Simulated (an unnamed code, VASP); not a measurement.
# Sr2NiWO6: VASP beside the unnamed code, part 3 of 3

Aim: how closely do two programs agree when they are given the same cell, functional and k mesh?

VASP 6.6.1 and the unnamed code.

So far. Step 6 (VASP: band structure, PBE): The run ends at a pressure of 3.95 GPa, with forces up to 0.35 eV/Å.

## 7. The unnamed code: band structure, PBE

Level of this step: the unnamed code beside VASP: Kohn-Sham DFT, plane waves, PBE (unnamed code).

The same cell, functional, mesh and smearing now go to the unnamed code, which takes its cutoff from its data sets.

The input, input.yaml:

```yaml
crystal:
  lattice:
    - [-2.77855, 2.77855, 3.95655]
    - [2.77855, -2.77855, 3.95655]
    - [2.77855, 2.77855, -3.95655]
  atoms:
    - { symbol: W, position: [0.5, 0.5, 0.0] }
    - { symbol: Sr, position: [0.25, 0.75, 0.5] }
    - { symbol: Sr, position: [0.75, 0.25, 0.5] }
    - { symbol: Ni, position: [0.0, 0.0, 0.0], spin: 1.0 }
    - { symbol: O, position: [0.745, 0.745, 0.0] }
    - { symbol: O, position: [0.255, 0.255, 0.0] }
    - { symbol: O, position: [0.711, 0.227, 0.938] }
    - { symbol: O, position: [0.773, 0.711, 0.484] }
    - { symbol: O, position: [0.289, 0.773, 0.062] }
    - { symbol: O, position: [0.227, 0.289, 0.516] }
hamiltonian:
  xc: pbe
  pseudopotentials: { kind: paw }
magnetization:
  spin_polarized: true
kpoints:
  mp_grid: { grid: [6, 6, 6] }
  band_path:
    path:
      - [0.0, 0.0, 0.0]
      - [0.0, 0.0, 0.21429]
      - [0.0, 0.0, 0.42857]
      - [-0.03523, 0.03523, 0.5]
      - [-0.14091, 0.14091, 0.5]
      - [-0.24659, 0.24659, 0.5]
      - [-0.28279, 0.28279, 0.4638]
      - [-0.33709, 0.33709, 0.4095]
      - [-0.37329, 0.37329, 0.37329]
      - [-0.21331, 0.21331, 0.21331]
      - [-0.05333, 0.05333, 0.05333]
      - [0.07143, 0.07143, -0.07143]
      - [0.28571, 0.28571, -0.28571]
      - [0.5, 0.5, -0.5]
      - [0.4638, 0.5362, -0.4638]
      - [0.4095, 0.5905, -0.4095]
      - [0.37329, 0.62671, -0.37329]
      - [0.21331, 0.5724, -0.21331]
      - [0.05333, 0.5181, -0.05333]
      - [0.03571, 0.46429, 0.03571]
      - [0.14286, 0.35714, 0.14286]
      - [0.25, 0.25, 0.25]
      - [0.32143, 0.32143, 0.10812]
      - [0.42857, 0.42857, -0.10471]
      - [0.5, 0.5, -0.24659]
      - [0.5, 0.5, -0.35519]
      - [0.5, 0.5, -0.4638]
      - [0.03571, 0.03571, 0.46429]
      - [0.14286, 0.14286, 0.35714]
      - [0.25, 0.25, 0.25]
    npoints: 1
scf:
  occupations: { method: gaussian, width: 0.03 }
  n_extra_bands: 13
output:
  forces: true
  stress: true
  eigenvalues: true
```

On the command line:

```bash
$ dft run input.yaml --threads 4 --pin off --max-ram 9216MiB --backend cpu --events-out ev --progress --plain --runs-dir out
```

Numbers of over 12 decimals in the logs are rounded to 6 here.

The log of the run:

```text
[...]
Crystal: 10 atoms, lattice volume = 122.184 Å³
Basis set: ecut = 420 eV, 2421 PW (Γ), exchange–correlation on 80×80×80 points (8 copies of the dense FFT grid, shifted against one another)
Bands: 57, of which v1, the nominal top of the filled ones, is band 44 counted from 1 (43 counted from 0)
Symmetry: 8 space group operations
[...]
k-point 1 ↑: bands = [... 40 lower, 10.0285, 10.0384, 10.2023, 10.2050, 10.7620, 13.5774, 13.7316, 13.8497, ... 9 higher]
  k-point 2 ↑: bands = [... 40 lower, 10.0057, 10.0489, 10.4457, 10.4630, 10.9113, 13.5004, 14.0521, 14.0956, ... 9 higher]
  k-point 35 ↓: bands = [... 40 lower, 10.4094, 11.2849, 11.2849, 12.4237, 12.9090, 13.7445, 14.2986, 14.2986, ... 9 higher]
[key lines of the parts left out:]
SCF converged after 13 iterations
Magnetization: 2.0000 μB (45.0000 up, 43.0000 down)
Free energy (F): -26725.833461 eV
Fermi energy:    11.935805 eV
P = ⅓ Tr σ = 3.5975 GPa (35.975 kbar)
```

The job ended after 19 s (4 threads of Arm Neoverse V1, shared host; peak memory 0.75 GiB).

## 8. Differences

What differs besides the data sets and the points named for the pairs above, as far as they apply: VASP leaves aspherical gradient terms in its spheres out (LASPH is not set), the unnamed code keeps them. Total energies have different zeros and are not compared.

Both answers:

```
          quantity  unnamed  VASP  difference
    pressure (GPa)    3.60  3.95       -0.36
 total moment (μB)    2.00  2.00        0.00
moment on Ni4 (μB)    1.57  1.58       -0.01
 moment on W1 (μB)    0.02  0.07       -0.05
 moment on O7 (μB)    0.06  0.06        0.00
 moment on O8 (μB)    0.06  0.06        0.00
moment on O10 (μB)    0.06  0.06        0.00
 moment on O9 (μB)    0.06  0.06        0.00
 moment on O6 (μB)    0.06  0.06        0.00
 moment on O5 (μB)    0.06  0.06        0.00
```

Forces (eV/Å; atoms numbered as in POSCAR):

```
atom        unnamed x, y, z           VASP x, y, z
  W1    0.000, 0.000, 0.000    0.000, 0.000, 0.000
 Sr2    0.000, 0.000, 0.000    0.000, 0.000, 0.000
 Sr3    0.000, 0.000, 0.000    0.000, 0.000, 0.000
 Ni4    0.000, 0.000, 0.000    0.000, 0.000, 0.000
  O5   0.000, 0.000, -0.364   0.000, 0.000, -0.179
  O6    0.000, 0.000, 0.364    0.000, 0.000, 0.179
  O7   -0.152, 0.029, 0.000   -0.312, 0.168, 0.000
  O8    0.029, 0.152, 0.000    0.168, 0.312, 0.000
  O9   0.152, -0.029, 0.000   0.312, -0.168, 0.000
 O10  -0.029, -0.152, 0.000  -0.168, -0.312, 0.000
```

The forces differ by 91 meV/Å r.m.s., which is 66.2 % of the r.m.s. force of 0.14 eV/Å (both taken over all components). The unnamed code's pressure holds a Pulay correction of 0.60 GPa; VASP's holds none.

## 9. The unnamed code: band structure, r2SCAN

Levels along a path test the potential and the projectors away from the mesh points.

input.yaml, as its differences from that of step 7:

```diff
@@ -17,3 +17,3 @@
 hamiltonian:
-  xc: pbe
+  xc: r2scan
   pseudopotentials: { kind: paw }
```

The log of the run:

```text
[...]
Crystal: 10 atoms, lattice volume = 122.184 Å³
Basis set: ecut = 500 eV, 3119 PW (Γ), exchange–correlation on 180×180×180 points (64 copies of the dense FFT grid, shifted against one another)
Bands: 57, of which v1, the nominal top of the filled ones, is band 44 counted from 1 (43 counted from 0)
Symmetry: 8 space group operations
[...]
k-point 1 ↑: bands = [... 40 lower, 9.4186, 9.6474, 9.6740, 9.7724, 10.1278, 13.5069, 13.6735, 13.7909, ... 9 higher]
  k-point 2 ↑: bands = [... 40 lower, 9.2274, 9.6932, 9.8793, 9.9350, 10.2803, 13.4334, 14.0083, 14.0532, ... 9 higher]
  k-point 35 ↓: bands = [... 40 lower, 9.8211, 10.7167, 10.7167, 13.0705, 13.8106, 13.8887, 14.2459, 14.2459, ... 9 higher]
[key lines of the parts left out:]
SCF converged after 16 iterations
Magnetization: 2.0000 μB (45.0000 up, 43.0000 down)
Free energy (F): -26775.063640 eV
Fermi energy:    11.958177 eV
P = ⅓ Tr σ = -0.9180 GPa (-9.180 kbar)
```

The job ended after 40 s (4 threads; peak memory 1.2 GiB; 2.6 min of CPU time).

## 10. VASP: band structure, r2SCAN

The same cell, functional, mesh and smearing now go to VASP, with its own data sets and cutoff.

The input, INCAR:

```
SYSTEM = Sr2NiWO6
PREC = Accurate
ENCUT = 460
EDIFF = 1E-06
NELM = 100
ISMEAR = 0
SIGMA = 0.03
LREAL = .FALSE.
ALGO = Normal
METAGGA = R2SCAN
LASPH = .TRUE.
NBANDS = 65
ISPIN = 2
MAGMOM = 0 0 0 1 0 0 0 0 0 0
LMAXMIX = 4
LORBIT = 11
LWAVE = .FALSE.
LCHARG = .FALSE.
KPAR = 8
```

The input, POSCAR:

```
Sr2NiWO6
1.0
   -2.7785500000      2.7785500000      3.9565500000
    2.7785500000     -2.7785500000      3.9565500000
    2.7785500000      2.7785500000     -3.9565500000
W Sr Ni O
1 2 1 6
Direct
    0.5000000000      0.5000000000      0.0000000000
    0.2500000000      0.7500000000      0.5000000000
    0.7500000000      0.2500000000      0.5000000000
    0.0000000000      0.0000000000      0.0000000000
    0.7450000000      0.7450000000      0.0000000000
    0.2550000000      0.2550000000      0.0000000000
    0.7110000000      0.2270000000      0.9380000000
    0.7730000000      0.7110000000      0.4840000000
    0.2890000000      0.7730000000      0.0620000000
    0.2270000000      0.2890000000      0.5160000000
```

The input, KPOINTS:

```
Automatic mesh
0
Gamma
6 6 6
0 0 0
```

The input, KPOINTS_OPT:

```
Line mode
8
Line-mode
Reciprocal
  0.00000000   0.00000000   0.00000000 GAMMA
  0.00000000   0.00000000   0.50000000 X

  0.00000000   0.00000000   0.50000000 X
 -0.24658867   0.24658867   0.50000000 Y

 -0.24658867   0.24658867   0.50000000 Y
 -0.37329434   0.37329434   0.37329434 S

 -0.37329434   0.37329434   0.37329434 S
  0.00000000   0.00000000   0.00000000 GAMMA

  0.00000000   0.00000000   0.00000000 GAMMA
  0.50000000   0.50000000  -0.50000000 Z

  0.50000000   0.50000000  -0.50000000 Z
  0.37329434   0.62670566  -0.37329434 S1

  0.37329434   0.62670566  -0.37329434 S1
  0.00000000   0.50000000   0.00000000 N

  0.00000000   0.50000000   0.00000000 N
  0.25000000   0.25000000   0.25000000 P

  0.25000000   0.25000000   0.25000000 P
  0.50000000   0.50000000  -0.24658867 Y1

  0.50000000   0.50000000  -0.24658867 Y1
  0.50000000   0.50000000  -0.50000000 Z

  0.00000000   0.00000000   0.50000000 X
  0.25000000   0.25000000   0.25000000 P
```

PAW data sets: W, Sr_sv, Ni and O (PBE family, release 64).

On the command line:

```bash
$ mpirun -np 8 vasp_std
```

The log of the run:

```text
[banner, memory and clock lines left out]
running    8 mpi-ranks, on    1 nodes
[...]
[... a notice as in an earlier step ...]

|                                                                             |
|               ----> ADVICE to this user running VASP <----                  |
|                                                                             |
|     You enforced a specific xc type in the INCAR file but a different       |
|     [... a line on the potential file left out ...]
|     I HOPE YOU KNOW WHAT YOU ARE DOING!                                     |
|                                                                             |

 LDA part: xc-table for (None), standard interpolation
 POSCAR, INCAR and KPOINTS ok, starting setup
[...]
entering main loop
       N       E                     dE             d eps       ncg     rms          rms(c)
DAV:   1     0.475084934238E+03    0.47508E+03   -0.31299E+04  9360   0.105E+03
DAV:   2    -0.125956733347E+03   -0.60104E+03   -0.55068E+03 10201   0.314E+02
[...]
1 F= -.15563094E+03 E0= -.15563094E+03  d E =-.693213E-16  mag=     2.0000
 Start KPOINTS_OPT (optional k-point list driver)
k-point batch [1-36\88]
       N       E                     dE             ncg
DAV:   1     0.807131972389E+04   -0.37499E+05     9360
DAV:   2    -0.127423313729E+05   -0.20814E+05    10073
DAV:   3    -0.148776797811E+05   -0.21353E+04    11822
DAV:   4    -0.149547406710E+05   -0.77061E+02    12984
DAV:   5    -0.149566863383E+05   -0.19457E+01    12696
DAV:   6    -0.149567173727E+05   -0.31034E-01    12693
DAV:   7    -0.149567179168E+05   -0.54410E-03    12824
DAV:   8    -0.149567179224E+05   -0.55585E-05     9650
DAV:   9    -0.149567179226E+05   -0.21417E-06     7576
[...]
k-point batch [73-88\88]
       N       E                     dE             ncg
DAV:   1     0.371282702513E+05   -0.25235E+05     4160
DAV:   2     0.278352872699E+05   -0.92930E+04     4456
DAV:   3     0.268834153509E+05   -0.95187E+03     5219
DAV:   4     0.268451735369E+05   -0.38242E+02     5920
DAV:   5     0.268442573667E+05   -0.91617E+00     5664
DAV:   6     0.268442428321E+05   -0.14535E-01     5720
DAV:   7     0.268442425302E+05   -0.30188E-03     5672
DAV:   8     0.268442425273E+05   -0.28923E-05     4352
DAV:   9     0.268442425272E+05   -0.10614E-06     3392
```

OUTCAR, selected parts (step 10):

```text
  Total       -0.4812354     -0.4812354     -0.9720709      0.0000069     -0.0000000      0.0000000
  in kB       -6.3103740     -6.3103740    -12.7466316      0.0000901     -0.0000000      0.0000000
  external PRESSURE =      -8.4557932 kB  Pullay stress =       0.0000000 kB

 POSITION                                       TOTAL-FORCE (eV/Angst)
 -----------------------------------------------------------------------------------
      0.00000      0.00000      3.95655        -0.000000      0.000000     -0.000000
      2.77855     -0.00000      1.97828        -0.000000      0.000000     -0.000000
     -0.00000      2.77855      1.97828        -0.000000      0.000000     -0.000000
      0.00000      0.00000      0.00000        -0.000000      0.000000     -0.000000
      0.00000      0.00000      5.89526        -0.000000      0.000000     -0.540999
      0.00000      0.00000      2.01784         0.000000      0.000000      0.540999
      1.26146      3.95110     -0.00000         0.026379     -0.048982     -0.000000
      1.17255      1.51709      3.95655        -0.048982     -0.026379      0.000000
      1.51709     -1.17255      3.95655        -0.026379      0.048982      0.000000
      1.60600      1.26146      0.00000         0.048982      0.026379     -0.000000
 -----------------------------------------------------------------------------------
    total drift:                                0.000000      0.000000     -0.000000

  FREE ENERGIE OF THE ION-ELECTRON SYSTEM (eV)
  ---------------------------------------------------
  free  energy   TOTEN  =      -155.6309382007 eV

  energy  without entropy=     -155.6309382007  energy(sigma->0) =     -155.63093820

 magnetization (x)
# of ion       s       p       d       tot
------------------------------------------
    1        0.013   0.024   0.028   0.065
    2       -0.000  -0.000  -0.001  -0.002
    3       -0.000  -0.000  -0.001  -0.002
    4        0.005   0.004   1.675   1.684
    5        0.007   0.038   0.000   0.045
    6        0.007   0.038   0.000   0.045
    7        0.007   0.040   0.000   0.046
    8        0.007   0.040   0.000   0.046
    9        0.007   0.040   0.000   0.046
   10        0.007   0.040   0.000   0.046
--------------------------------------------------
tot          0.058   0.261   1.700   2.018

[... 2 parts as in an earlier step ...]

[... 1 further part left out ...]
[key lines of the parts left out:]
E-fermi :   4.0109
```

The run ends at a pressure of -0.85 GPa, with forces up to 0.54 eV/Å.

## 11. Differences

What differs besides the data sets and the points named for the pairs above, as far as they apply: VASP keeps PBE cores, the unnamed code makes them for the functional; the cutoff is 500 eV in the unnamed code and 460 eV in VASP. Total energies have different zeros and are not compared.

Compared:

```
          quantity  unnamed  VASP  difference
    pressure (GPa)   -0.92  -0.85       -0.07
 total moment (μB)    2.00   2.00        0.00
moment on Ni4 (μB)    1.67   1.68       -0.02
 moment on W1 (μB)    0.02   0.07       -0.05
```

Forces (eV/Å; atoms numbered as in POSCAR):

```
atom        unnamed x, y, z           VASP x, y, z
  W1    0.000, 0.000, 0.000    0.000, 0.000, 0.000
 Sr2    0.000, 0.000, 0.000    0.000, 0.000, 0.000
 Sr3    0.000, 0.000, 0.000    0.000, 0.000, 0.000
 Ni4    0.000, 0.000, 0.000    0.000, 0.000, 0.000
  O5   0.000, 0.000, -0.674   0.000, 0.000, -0.541
  O6    0.000, 0.000, 0.674    0.000, 0.000, 0.541
  O7   0.128, -0.144, 0.000   0.026, -0.049, 0.000
  O8  -0.144, -0.128, 0.000  -0.049, -0.026, 0.000
  O9   -0.128, 0.144, 0.000   -0.026, 0.049, 0.000
 O10    0.144, 0.128, 0.000    0.049, 0.026, 0.000
```

The forces differ by 61 meV/Å r.m.s., which is 43.3 % of the r.m.s. force of 0.14 eV/Å (both taken over all components). The unnamed code's pressure holds a Pulay correction of 0.10 GPa; VASP's holds none.

## 12. Looking for the cause

The difference is large enough to ask for its cause, so further runs change the set-up of one program at a time, as the table lists.

```
                                     run  r.m.s. force difference (meV/Å)
                                as above                               61
      cores kept as stored, as VASP does                               65
The unnamed code's larger PAW set (cutoff 1080 eV)                               56
```

Wall times of the further runs, in the table's order: the unnamed code 42 s and the unnamed code 3 min, on 4 threads of Arm Neoverse V1, shared host.

## 13. Outcome

| Property | Result |
| --- | --- |
| difference in total moment (band structure, LDA) | 2.0 μB |
| r.m.s. force difference (band structure, LDA) | 171 meV/Å |
| r.m.s. force difference (band structure, PBE) | 91 meV/Å |
| r.m.s. force difference (band structure, r2SCAN) | 61 meV/Å |

In words: The r.m.s. force difference is 171 meV/Å (band structure, LDA), beyond the 12 meV/Å picked in this series as the mark of a large difference. The runs ended with unlike moments, so this pair says little about numerical agreement. Also far apart in the band structure, LDA pair: the r.m.s. force difference, 171 meV/Å. For band structure, LDA: no further run halves the difference in total moment; only the unnamed code's side was varied. No further run finished for the band structure, PBE pair; the unlike valence counts (88 against 72 electrons) are a candidate cause, untested here. For band structure, r2SCAN: no further run halves the r.m.s. force difference; only the unnamed code's side was varied. 6 further runs on this material are not shown. How closely two codes agree says nothing of how well the functional describes the real material.

[Lines on the potential files, build, host, timing and source positions are cut from VASP's logs without a mark.]

[Logs are printed without paths, hosts, clocks, repeated set-up lines and the standing remarks that a program may print on its own settings, such as how far it seeks lower states.]

[Hosts, paths, dates, database ids (printed as entryN), source tags and the programs' standing remarks are cut or masked in the printed files.]
